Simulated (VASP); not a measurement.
**BaF2 (Frankdicksonite): a GW gap and what it depends on**

Aim: test the GW correction to the gap of BaF2 (Frankdicksonite). The starting structure is a measured crystal structure from the Crystallography Open Database. Cell and atoms stay as given.

Program: VASP 6.6.1. Level of theory: GW on LDA orbitals, with plane waves and PAW data sets made for GW. Results are calculated unless marked as measured.

## Step 1: The starting structure

Symmetry: Fm-3m, No. 225, cubic system. Conventional cell: a = 6.200 Å, b = 6.200 Å, c = 6.200 Å, α = 90.00°, β = 90.00°, γ = 90.00°. Nearest to Ba lie 8 F at 2.68 Å. F has 4 Ba at 2.68 Å nearest. Farther neighbours and most contacts between anions are not listed.

## Step 2: G0W0 (response cutoff 100 eV, 4×4×4 mesh)

It reads the orbitals and their derivatives (WAVECAR and WAVEDER) of a run with the empty bands, which follows a ground-state run; neither is shown.

INCAR reads:

```
SYSTEM = BaF2
PREC = Accurate
ENCUT = 520
ISMEAR = 0
SIGMA = 0.01
LREAL = .FALSE.
GGA = CA
NBANDS = 136
ALGO = EVGW0
NELMGW = 1
ENCUTGW = 100
NOMEGA = 40
PRECFOCK = Fast
NBANDSGW = 20
LWAVE = .FALSE.
LCHARG = .FALSE.
```

POSCAR reads:

```
BaF2
1.0
    0.0000000000      3.1000500000      3.1000500000
    3.1000500000      0.0000000000      3.1000500000
    3.1000500000      3.1000500000      0.0000000000
Ba F
1 2
Direct
    0.0000000000      0.0000000000      0.0000000000
    0.7500000000      0.7500000000      0.7500000000
    0.2500000000      0.2500000000      0.2500000000
```

KPOINTS reads:

```
Automatic mesh
0
Gamma
4 4 4
0 0 0
```

PAW data sets: Ba_sv_GW and F_GW (LDA family, release 64).

Started as:

```console
$ mpirun -np 4 vasp_std
```

What it wrote:

```text
[banner, memory and clock lines left out]
running    4 mpi-ranks, on    1 nodes
 distrk:  each k-point on    4 cores,    1 groups
 distr:  one band on    1 cores,    4 groups

 POSCAR found type information on POSCAR BaF
 POSCAR found :  2 types and       3 ions
|                                                                             |
|           W    W    AA    RRRRR   N    N  II  N    N   GGGG   !!!           |
|           W    W   A  A   R    R  NN   N  II  NN   N  G    G  !!!           |
|           W    W  A    A  R    R  N N  N  II  N N  N  G       !!!           |
|           W WW W  AAAAAA  RRRRR   N  N N  II  N  N N  G  GGG   !            |
|           WW  WW  A    A  R   R   N   NN  II  N   NN  G    G                |
|           W    W  A    A  R    R  N    N  II  N    N   GGGG   !!!           |
|                                                                             |
|     The default for ENCUTGWSOFT is different in this version of VASP.       |
|     please manually set ENCUTGWSOFT =100 in the INCAR file.                 |
|                                                                             |

 LDA part: xc-table for (Slater(with rela. corr.)+CA(PZ))
 , standard interpolation
 found WAVECAR, reading the header
 POSCAR, INCAR and KPOINTS ok, starting setup
 FFT: planning ... GRIDC
 FFT: planning ... GRID_SOFT
 FFT: planning ... GRID
 reading WAVECAR
 the WAVECAR file was read successfully
 initial charge from wavefunction
 available memory per node:    128.31 GB, setting MAXMEM to    131390

 The Fermi energy was updated, please check that it is located mid-gap
 values below the HOMO (VB) or above the LUMO (CB) will cause erroneous energies
 E-fermi :   2.7456

 calculate exact exchange contribution
 the WAVEDER file was read successfully
energies w=
    0.000    0.000    1.087    0.000    2.168    0.000    3.237    0.000
    4.288    0.000    5.319    0.000    6.329    0.000    7.315    0.000
    8.280    0.000    9.225    0.000   10.154    0.000   11.070    0.000
   11.976    0.000   12.878    0.000   13.781    0.000   14.691    0.000
   15.613    0.000   16.555    0.000   17.523    0.000   18.528    0.000
   19.578    0.000   20.686    0.000   21.864    0.000   23.132    0.000
   24.508    0.000   26.020    0.000   27.702    0.000   29.594    0.000
   31.758    0.000   34.268    0.000   37.236    0.000   40.815    0.000
   45.236    0.000   50.852    0.000   58.241    0.000   68.410    0.000
   83.275    0.000  107.014    0.000  150.749    0.000  257.335    0.000
 responsefunction array rank=     144
 LDA part: xc-table for (Slater(with rela. corr.)+CA(PZ))
 , standard interpolation

 min. memory requirement per mpi rank    186.9 MB, per node    747.6 MB

 allocating  10 responsefunctions rank=   144
 shmem allocating  40 responsefunctions rank=   144
 response function shared by NCSHMEM nodes    1
 Doing           10  frequencies on each core in blocks of           40
NQ=   1    0.0000    0.0000    0.0000,
|.........|.........|.........|.........|.........|.........|.........|.........
 performed        233000 updates of chi_q(r,r)
 total number of BLAS operations         35.13 Gflops
NQ=   2    0.2500    0.0000    0.0000,
|.........|.........|.........|.........|.........|.........|.........|.........
 performed        662000 updates of chi_q(r,r)
 total number of BLAS operations        100.62 Gflops
NQ=   3    0.5000    0.0000    0.0000,
|.........|.........|.........|.........|.........|.........|.........|.........
 performed        993000 updates of chi_q(r,r)
 total number of BLAS operations        151.18 Gflops
NQ=   4    0.2500    0.2500    0.0000,
|.........|.........|.........|.........|.........|.........|.........|.........
 performed       1384000 updates of chi_q(r,r)
 total number of BLAS operations        206.62 Gflops
NQ=   5    0.5000    0.2500    0.0000,
|.........|.........|.........|.........|.........|.........|.........|.........
 performed       1900000 updates of chi_q(r,r)
 total number of BLAS operations        278.67 Gflops
NQ=   6   -0.2500    0.2500    0.0000,
|.........|.........|.........|.........|.........|.........|.........|.........
 performed       2362000 updates of chi_q(r,r)
 total number of BLAS operations        349.12 Gflops
NQ=   7    0.5000    0.5000    0.0000,
|.........|.........|.........|.........|.........|.........|.........|.........
 performed       2672000 updates of chi_q(r,r)
 total number of BLAS operations        388.52 Gflops
NQ=   8   -0.2500    0.5000    0.2500,
|.........|.........|.........|.........|.........|.........|.........|.........
 performed       3069000 updates of chi_q(r,r)
 total number of BLAS operations        454.40 Gflops
 resolving degeneracies of screened two electron integrals

 calculate QP shifts <psi_nk| G(iteration)W_0 |psi_nk>: iteration 1
 entering main loop
```

The job ended after 97 s (4 MPI ranks of Intel Xeon Platinum 8488C (Sapphire Rapids), shared host; peak memory 0.95 GiB).

Lines that name or quote the potential files are left out of all logs, and their timing lines are given in words.

Parts of OUTCAR (step 2):

```text
ion  position               nearest neighbor table
   1  0.000  0.000  0.000-   2 2.68   2 2.68   2 2.68   3 2.68   3 2.68   3 2.68   2 2.68   3 2.68

  LATTYP: Found a face centered cubic cell.
 ALAT       =     6.2001000000

 Subroutine GETGRP returns: Found 48 space group operations
 (whereof 48 operations were pure point group operations)

The static configuration has the point symmetry O_h .

 Found      8 irreducible k-points:

   k-points           NKPTS =      8   k-points in BZ     NKDIM =     64   number of bands    NBANDS=    136

   dimension x,y,z NGX =    36 NGY =   36 NGZ =   36
   dimension x,y,z NGXF=    72 NGYF=   72 NGZF=   72

   ENCUT  =  520.0 eV  38.22 Ry    6.18 a.u.   8.15  8.15  8.15*2*pi/ulx,y,z

   NELECT =      24.0000    total number of electrons

  energy-cutoff  :      520.00
  volume of cell :       59.58
      direct lattice vectors                 reciprocal lattice vectors
     0.000000000  3.100050000  3.100050000    -0.161287721  0.161287721  0.161287721
     3.100050000  0.000000000  3.100050000     0.161287721 -0.161287721  0.161287721
     3.100050000  3.100050000  0.000000000     0.161287721  0.161287721 -0.161287721

 k-points in reciprocal lattice and weights: Automatic mesh
   0.00000000  0.00000000  0.00000000       0.016
   0.25000000  0.00000000  0.00000000       0.125
   0.50000000  0.00000000  0.00000000       0.062
   0.25000000  0.25000000  0.00000000       0.094
   0.50000000  0.25000000  0.00000000       0.375
  -0.25000000  0.25000000  0.00000000       0.188
   0.50000000  0.50000000  0.00000000       0.047
  -0.25000000  0.50000000  0.25000000       0.094

 E-fermi :   2.7456

 QP shifts <psi_nk| G(iteration)W_0 |psi_nk>: iteration 1
 for sc-GW calculations column KS-energies equals QP-energies in previous step
 and V_xc(KS)=  KS-energies - (<T + V_ion + V_H > + <T+V_H+V_ion>^1  + <V_x>^1)
 k-point   1 :       0.0000    0.0000    0.0000
  band No.  KS-energies  QP-energies   sigma(KS)   V_xc(KS)     V^pw_x(r,r')   Z            occupation Imag(sigma)
    ...
      9      -2.0148      -3.8828     -22.1088     -19.6491     -27.1558       0.7594       2.0000       0.2011
     10      -0.5866      -2.3126     -24.0903     -21.8466     -29.2244       0.7693       2.0000       0.1696
     11      -0.5866      -2.3126     -24.0903     -21.8466     -29.2244       0.7693       2.0000       0.1696
     12      -0.5866      -2.3126     -24.0903     -21.8466     -29.2244       0.7693       2.0000       0.1696
     13       5.9720       7.3364      -6.7935      -8.3517      -3.7321       0.8757       0.0000      -0.0835
     14       8.6849      10.6162      -7.8925     -10.1521      -4.4346       0.8547       0.0000      -0.1048
     15       8.6849      10.6162      -7.8925     -10.1521      -4.4346       0.8547       0.0000      -0.1048
     16      10.9129      13.2862     -11.8226     -14.6694      -8.5843       0.8337       0.0000      -0.1204
    ...

 k-point   2 :       0.2500    0.0000    0.0000
  band No.  KS-energies  QP-energies   sigma(KS)   V_xc(KS)     V^pw_x(r,r')   Z            occupation Imag(sigma)
    ...
      9      -1.4413      -3.2526     -22.7728     -20.4098     -27.7665       0.7665       2.0000       0.1829
     10      -0.9236      -2.6739     -23.5001     -21.2135     -28.5802       0.7655       2.0000       0.1745
     11      -0.6435      -2.3689     -23.8707     -21.6290     -28.9393       0.7697       2.0000       0.1686
     12      -0.6435      -2.3689     -23.8707     -21.6290     -28.9393       0.7697       2.0000       0.1686
     13       7.1465       8.5896      -7.5298      -9.1945      -4.5554       0.8668       0.0000      -0.0864
     14       8.6375      10.5730      -8.2516     -10.5204      -4.8951       0.8531       0.0000      -0.1041
     15       8.6375      10.5730      -8.2516     -10.5204      -4.8951       0.8531       0.0000      -0.1041
     16      10.2007      12.4549     -10.3961     -13.0779      -7.0499       0.8405       0.0000      -0.1139
    ...

 k-point   3 :       0.5000    0.0000    0.0000
  band No.  KS-energies  QP-energies   sigma(KS)   V_xc(KS)     V^pw_x(r,r')   Z            occupation Imag(sigma)
    ...
      9      -1.1707      -2.9575     -23.4119     -21.0748     -28.5766       0.7645       2.0000       0.1828
     10      -0.8541      -2.5872     -23.4872     -21.2289     -28.4556       0.7674       2.0000       0.1692
     11      -0.6623      -2.3787     -23.7994     -21.5697     -28.8161       0.7698       2.0000       0.1675
     12      -0.6623      -2.3787     -23.7994     -21.5697     -28.8161       0.7698       2.0000       0.1675
     13       8.5346      10.4269      -9.1794     -11.3861      -5.8873       0.8575       0.0000      -0.0947
     14       8.6580      10.5815      -8.6349     -10.8973      -5.3730       0.8502       0.0000      -0.1043
     15       8.6580      10.5815      -8.6349     -10.8973      -5.3730       0.8502       0.0000      -0.1043
     16       8.6803      10.2931      -6.4414      -8.3117      -3.2621       0.8623       0.0000      -0.1029
    ...

 k-point   4 :       0.2500    0.2500    0.0000
  band No.  KS-energies  QP-energies   sigma(KS)   V_xc(KS)     V^pw_x(r,r')   Z            occupation Imag(sigma)
    ...
      9      -1.3969      -3.2034     -22.4077     -20.0578     -27.3348       0.7688       2.0000       0.1798
     10      -1.3887      -3.1981     -23.0468     -20.6789     -28.1591       0.7642       2.0000       0.1860
     11      -0.5303      -2.2451     -24.1960     -21.9721     -29.3195       0.7711       2.0000       0.1683
     12      -0.5303      -2.2451     -24.1960     -21.9721     -29.3195       0.7711       2.0000       0.1683
     13       7.1533       8.6990      -8.4458     -10.2473      -5.6531       0.8580       0.0000      -0.0858
     14       8.5592      10.3160      -7.5422      -9.5774      -4.1669       0.8632       0.0000      -0.0999
     15       9.2715      11.3182      -7.9919     -10.4037      -4.4231       0.8486       0.0000      -0.1106
     16       9.6923      11.8699     -10.5074     -13.0773      -7.2270       0.8473       0.0000      -0.1047
    ...

[... 4 further parts left out ...]
```

G0W0 (response cutoff 100 eV, 4×4×4 mesh): the quasiparticle gap on this mesh is 9.523 eV, +3.071 eV from the LDA gap on the same points, with 136 bands.

## Step 3: G0W0 (response cutoff 160 eV, 4×4×4 mesh)

It reads the orbitals and their derivatives (WAVECAR and WAVEDER) of a run with the empty bands, which follows a ground-state run; neither is shown.

INCAR, as its differences from that of step 2:

```diff
@@ -7,6 +7,6 @@
 GGA = CA
-NBANDS = 136
+NBANDS = 276
 ALGO = EVGW0
 NELMGW = 1
-ENCUTGW = 100
+ENCUTGW = 160
 NOMEGA = 40
```

POSCAR is that of step 2.

KPOINTS is that of step 2.

Started as:

```console
$ mpirun -np 4 vasp_std
```

What it wrote:

```text
[banner, memory and clock lines left out]
running    4 mpi-ranks, on    1 nodes
[...]
|                                                                             |
|           W    W    AA    RRRRR   N    N  II  N    N   GGGG   !!!           |
|           W    W   A  A   R    R  NN   N  II  NN   N  G    G  !!!           |
|           W    W  A    A  R    R  N N  N  II  N N  N  G       !!!           |
|           W WW W  AAAAAA  RRRRR   N  N N  II  N  N N  G  GGG   !            |
|           WW  WW  A    A  R   R   N   NN  II  N   NN  G    G                |
|           W    W  A    A  R    R  N    N  II  N    N   GGGG   !!!           |
|                                                                             |
|     The default for ENCUTGWSOFT is different in this version of VASP.       |
|     please manually set ENCUTGWSOFT =160 in the INCAR file.                 |
|                                                                             |

 LDA part: xc-table for (Slater(with rela. corr.)+CA(PZ))
[...]
total number of BLAS operations       1285.30 Gflops
NQ=   4    0.2500    0.2500    0.0000,
|.........|.........|.........|.........|.........|.........|.........|.........
 performed       2889000 updates of chi_q(r,r)
 total number of BLAS operations       1832.95 Gflops
NQ=   5    0.5000    0.2500    0.0000,
|.........|.........|.........|.........|.........|.........|.........|.........
 performed       3956000 updates of chi_q(r,r)
 total number of BLAS operations       2460.37 Gflops
NQ=   6   -0.2500    0.2500    0.0000,
|.........|.........|.........|.........|.........|.........|.........|.........
 performed       4913000 updates of chi_q(r,r)
 total number of BLAS operations       3031.26 Gflops
NQ=   7    0.5000    0.5000    0.0000,
|.........|.........|.........|.........|.........|.........|.........|.........
 performed       5561000 updates of chi_q(r,r)
 total number of BLAS operations       3365.91 Gflops
NQ=   8   -0.2500    0.5000    0.2500,
|.........|.........|.........|.........|.........|.........|.........|.........
 performed       6386000 updates of chi_q(r,r)
 total number of BLAS operations       3825.92 Gflops
 resolving degeneracies of screened two electron integrals

 calculate QP shifts <psi_nk| G(iteration)W_0 |psi_nk>: iteration 1
 entering main loop
[key lines of the parts left out:]
E-fermi :   2.7456
```

It took 3.4 min on 4 MPI ranks; peak memory 1.4 GiB.

OUTCAR, selected parts (step 3):

```text
 QP shifts <psi_nk| G(iteration)W_0 |psi_nk>: iteration 1
 for sc-GW calculations column KS-energies equals QP-energies in previous step
 and V_xc(KS)=  KS-energies - (<T + V_ion + V_H > + <T+V_H+V_ion>^1  + <V_x>^1)
 k-point   1 :       0.0000    0.0000    0.0000
  band No.  KS-energies  QP-energies   sigma(KS)   V_xc(KS)     V^pw_x(r,r')   Z            occupation Imag(sigma)
    ...
      9      -2.0148      -3.9708     -22.2304     -19.6491     -27.1558       0.7577       2.0000       0.2039
     10      -0.5866      -2.4099     -24.2242     -21.8466     -29.2244       0.7668       2.0000       0.1772
     11      -0.5866      -2.4099     -24.2242     -21.8466     -29.2244       0.7668       2.0000       0.1772
     12      -0.5866      -2.4099     -24.2242     -21.8466     -29.2244       0.7668       2.0000       0.1772
     13       5.9720       7.3211      -6.8107      -8.3517      -3.7321       0.8755       0.0000      -0.0733
     14       8.6849      10.4640      -8.0714     -10.1521      -4.4346       0.8550       0.0000      -0.0927
     15       8.6849      10.4640      -8.0714     -10.1521      -4.4346       0.8550       0.0000      -0.0927
     16      10.9129      13.0914     -12.0471     -14.6694      -8.5843       0.8308       0.0000      -0.0921
    ...

[... 1 part as in an earlier step ...]

[... 2 further parts left out ...]
[key lines of the parts left out:]
E-fermi :   2.7456
```

G0W0 (response cutoff 160 eV, 4×4×4 mesh): the quasiparticle gap on this mesh is 9.610 eV, +3.158 eV from the LDA gap on the same points, with 276 bands.

(Part 1 of 2 ends here.)

[Lines on the potential files, build, host, timing and source positions are cut from VASP's logs without a mark.]

[Logs are printed without paths, hosts, clocks, repeated set-up lines and the standing remarks that a program may print on its own settings, such as how far it seeks lower states.]

[Hosts, paths, dates, database ids (printed as entryN), source tags and the programs' standing remarks are cut or masked in the printed files.]
